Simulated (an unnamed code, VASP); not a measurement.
# FeCo (Wairauite): VASP beside the unnamed code, part 2 of 2

One calculation is typed for both programs; each brings its own data sets and cutoff. How far apart do they land? The cell is taken from a series of VASP runs on this material, whose earlier steps may have relaxed, scaled or displaced it; both programs get it as it stands.

VASP 6.6.1 and the unnamed code.

So far: The structure; VASP: relaxation of cell and atoms, LDA; the unnamed code: relaxation of cell and atoms, LDA.

## (4) Side by side

Known differences besides the potentials themselves: the two LDA forms differ slightly; both relaxations stop at a tolerance, which leaves soft axes loose, and VASP keeps its plane-wave basis; the data sets hold 33 valence electrons in the unnamed code (default PAW (the set named soft_2) files) and 17 in VASP; the cutoff is 420 eV in the unnamed code and 450 eV in VASP; VASP's log shows a relativistic correction to its local exchange, the unnamed code's none; the unnamed code adds a Pulay correction to the stress that steers its cell, VASP none; site moments are counted in spheres of each program's own size. Total energies have different zeros and are not compared.

Compared:

```tsv
quantity	unnamed code	VASP	difference
volume (Å³)	21.14	21.05	+0.42 %
edge a after relaxation, in the typed setting (Å)	2.765	2.761	+0.14 %
total moment (μB)	4.34	4.28	+0.06
moment on Fe2 (μB)	2.60	2.54	+0.06
moment on Co1 (μB)	1.76	1.69	+0.07
```

The walks stopped with 0.02 GPa left in the unnamed code and 0.02 GPa in VASP; each walk ends within a tolerance, so the volume difference is uncertain by about these residues over the bulk modulus, most in soft cells.

## (5) VASP: relaxation of cell and atoms, PBE

The relaxed volume is the usual yardstick between codes: its relative difference is about their pressure difference at one cell divided by the bulk modulus. The cell compared in this pair holds 22.96 Å³, against 21.05 Å³ for the pair before.

INCAR

```
SYSTEM = FeCo
PREC = Accurate
ENCUT = 450
EDIFF = 1E-06
NELM = 100
ISMEAR = 1
SIGMA = 0.15
LREAL = .FALSE.
ALGO = Normal
GGA = PE
NBANDS = 18
ISPIN = 2
MAGMOM = 2 3
LASPH = .TRUE.
LMAXMIX = 4
LORBIT = 11
LWAVE = .FALSE.
LCHARG = .FALSE.
KPAR = 4
IBRION = 2
NSW = 50
ISIF = 3
EDIFFG = -0.006
```

POSCAR

```
FeCo
1.0
    2.8421217642      0.0000000000      0.0000000000
    0.0000000000      2.8421217642      0.0000000000
    0.0000000000      0.0000000000      2.8421217642
Co Fe
1 1
Direct
    0.0000000000      0.0000000000      0.0000000000
    0.5000000000      0.5000000000      0.5000000000
```

KPOINTS

```
Automatic mesh
0
Gamma
16 16 16
0 0 0
```

The projector-augmented-wave data sets are Co and Fe (PBE family, release 64).

On the command line:

```sh
$ mpirun -np 4 vasp_std
```

Numbers of over 12 decimals in the logs are rounded to 6 here.

The program printed:

```text
[banner, memory and clock lines left out]
running    4 mpi-ranks, on    1 nodes
[...]
LDA part: xc-table for (Slater+PW92), standard interpolation
 POSCAR, INCAR and KPOINTS ok, starting setup
[...]
entering main loop
       N       E                     dE             d eps       ncg     rms          rms(c)
DAV:   1     0.752917859113E+02    0.75292E+02   -0.68615E+03 12416   0.109E+03
DAV:   2    -0.140518071507E+02   -0.89344E+02   -0.80239E+02 11950   0.208E+02
DAV:   3    -0.171635103269E+02   -0.31117E+01   -0.30302E+01 12882   0.512E+01
DAV:   4    -0.172079981823E+02   -0.44488E-01   -0.44455E-01 15412   0.505E+00
[...]
DAV:  13    -0.154024087278E+02   -0.21432E-05   -0.18244E-05 17648   0.485E-02    0.210E-02
DAV:  14    -0.154024106283E+02   -0.19005E-05   -0.10420E-05 14278   0.643E-02    0.114E-02
DAV:  15    -0.154024106172E+02    0.11138E-07   -0.19002E-06  6728   0.313E-02
   1 F= -.15402411E+02 E0= -.15402580E+02  d E =-.154024E+02  mag=     4.5285
[...]
N       E                     dE             d eps       ncg     rms          rms(c)
DAV:   1    -0.154025679531E+02   -0.15732E-03   -0.16267E-03 12502   0.690E-01    0.114E-01
DAV:   2    -0.154027150679E+02   -0.14711E-03   -0.19604E-03 13174   0.896E-01    0.259E-01
DAV:   3    -0.154024596564E+02    0.25541E-03   -0.19755E-03 13776   0.942E-01    0.117E-01
DAV:   4    -0.154024153133E+02    0.44343E-04   -0.13236E-04 15834   0.243E-01    0.284E-02
DAV:   5    -0.154024140612E+02    0.12521E-05   -0.53304E-06 11416   0.233E-02    0.105E-02
DAV:   6    -0.154024127523E+02    0.13088E-05   -0.10420E-06  6342   0.142E-02    0.192E-03
DAV:   7    -0.154024127522E+02    0.14711E-09   -0.30108E-07  6038   0.641E-03
   2 F= -.15402413E+02 E0= -.15402574E+02  d E =-.213501E-05  mag=     4.5271
 trial-energy change:   -0.000002  1 .order   -0.000002   -0.000011    0.000008
 step:   0.5762(harm=  0.5762)  dis= 0.00000  next Energy=   -15.402414 (dE=-0.327E-05)
 reached required accuracy - stopping structural energy minimisation
```

Hardware: 4 MPI ranks of Intel Xeon Platinum 8488C (Sapphire Rapids), shared host.

From OUTCAR (step 5):

```text
  Total        0.0092120      0.0092120      0.0092120     -0.0000000      0.0000000     -0.0000000
  in kB        0.6434750      0.6434750      0.6434750     -0.0000000      0.0000000     -0.0000000
  external PRESSURE =       0.6434750 kB  Pullay stress =       0.0000000 kB

 POSITION                                       TOTAL-FORCE (eV/Angst)
 -----------------------------------------------------------------------------------
      0.00000      0.00000      0.00000         0.000000     -0.000000      0.000000
      1.42063      1.42063      1.42063        -0.000000      0.000000      0.000000
 -----------------------------------------------------------------------------------
    total drift:                               -0.000000      0.000000     -0.000000

  FREE ENERGIE OF THE ION-ELECTRON SYSTEM (eV)
  ---------------------------------------------------
  free  energy   TOTEN  =       -15.4024127522 eV

  energy  without entropy=      -15.4028966496  energy(sigma->0) =      -15.40257405

 magnetization (x)
# of ion       s       p       d       tot
------------------------------------------
    1       -0.011  -0.053   1.829   1.765
    2        0.001  -0.043   2.822   2.779
--------------------------------------------------
tot         -0.010  -0.096   4.650   4.544

[... 2 parts as in an earlier step ...]

[... 2 further parts left out ...]
[key lines of the parts left out:]
E-fermi :   8.1528
```

## (6) the unnamed code: relaxation of cell and atoms, PBE

The same cell, functional, mesh and smearing now go to the unnamed code, which takes its cutoff from its data sets.

The cell is taken from a series of VASP runs on this material, whose earlier steps may have relaxed, scaled or displaced it; both programs get it as it stands.

input.yaml

```yaml
crystal:
  lattice:
    - [2.8421217642, 0.0, 0.0]
    - [0.0, 2.8421217642, 0.0]
    - [0.0, 0.0, 2.8421217642]
  atoms:
    - { symbol: Co, position: [0.0, 0.0, 0.0], spin: 2.0 }
    - { symbol: Fe, position: [0.5, 0.5, 0.5], spin: 3.0 }
hamiltonian:
  xc: pbe
  pseudopotentials: { kind: paw }
magnetization:
  spin_polarized: true
kpoints:
  mp_grid: { grid: [16, 16, 16] }
scf:
  occupations: { method: methfessel_paxton, width: 0.15 }
relax:
  f_tol: 0.01
  max_steps: 60
  cell: { stress_tol: 0.05 }
output:
  forces: true
  stress: true
  write_density: true
  write_potential: true
  elf: true
  volumetric_format: npy
```

On the command line:

```sh
$ dft run input.yaml --threads 4 --pin off --max-ram 9216MiB --backend cpu --events-out ev --progress --plain --runs-dir out
```

The program printed:

```text
[...]
Crystal: 2 atoms, lattice volume = 22.958 Å³
Basis set: ecut = 420 eV, 461 PW (Γ), exchange–correlation on 40×40×40 points (8 copies of the dense FFT grid, shifted against one another)
Bands: 23, of which v1, the nominal top of the filled ones, is band 17 counted from 1 (16 counted from 0)
Symmetry: 48 space group operations
[...]
k-point 164 ↓: bands = [... 13 lower, 16.0659, 18.9957, 18.9957, 19.8824, 19.8824, 26.6767, 26.6767, 26.6767, ... 2 higher]
--- Relaxed structure (3 steps of the walk, 3 accepted, 1 SCFs on fresh bases) ---
[...]
cell:  # Å, volume = 23.0362 Å³
    - [2.845358, 0, 0]
    - [0, 2.845358, 0.0]
    - [0, 0.0, 2.845358]
  atoms:
    - { symbol: Co, position: [0, 0, 0] }
    - { symbol: Fe, position: [0.500000, 0.500000, 0.500000] }
[key lines of the parts left out:]
SCF converged after 7 iterations
Magnetization: 4.5474 μB (18.7737 up, 14.2263 down)
Free energy (F): -9606.767631 eV
Fermi energy:    18.362724 eV
P = ⅓ Tr σ = 0.0033 GPa (0.033 kbar)
```

Wall time 22 s (4 threads of Arm Neoverse N1, shared host); peak memory 0.46 GiB; 79 s of CPU time.

## (7) Side by side

Compared:

```tsv
quantity	unnamed code	VASP	difference
volume (Å³)	23.04	22.94	+0.43 %
edge a after relaxation, in the typed setting (Å)	2.845	2.841	+0.14 %
total moment (μB)	4.55	4.53	+0.02
moment on Fe2 (μB)	2.81	2.78	+0.04
moment on Co1 (μB)	1.84	1.76	+0.07
```

The walks stopped with 0.00 GPa left in the unnamed code and 0.06 GPa in VASP; each walk ends within a tolerance, so the volume difference is uncertain by about these residues over the bulk modulus, most in soft cells.

## (8) Summary of results

```yaml
difference_in_volume_relaxation_of_cell_and_atoms_lda: 0.42 %
difference_in_volume_relaxation_of_cell_and_atoms_pbe: 0.43 %
```

In words: The difference in volume is 0.43 % (relaxation of cell and atoms, PBE), within the 1.2 % picked in this series as the mark of a large difference, as far as the stopping tolerances let one tell. How closely two codes agree says nothing of how well the functional describes the real material.

[Lines on the potential files, build, host, timing and source positions are cut from VASP's logs without a mark.]

[Logs are printed without paths, hosts, clocks, repeated set-up lines and the standing remarks that a program may print on its own settings, such as how far it seeks lower states.]

[Hosts, paths, dates, database ids (printed as entryN), source tags and the programs' standing remarks are cut or masked in the printed files.]
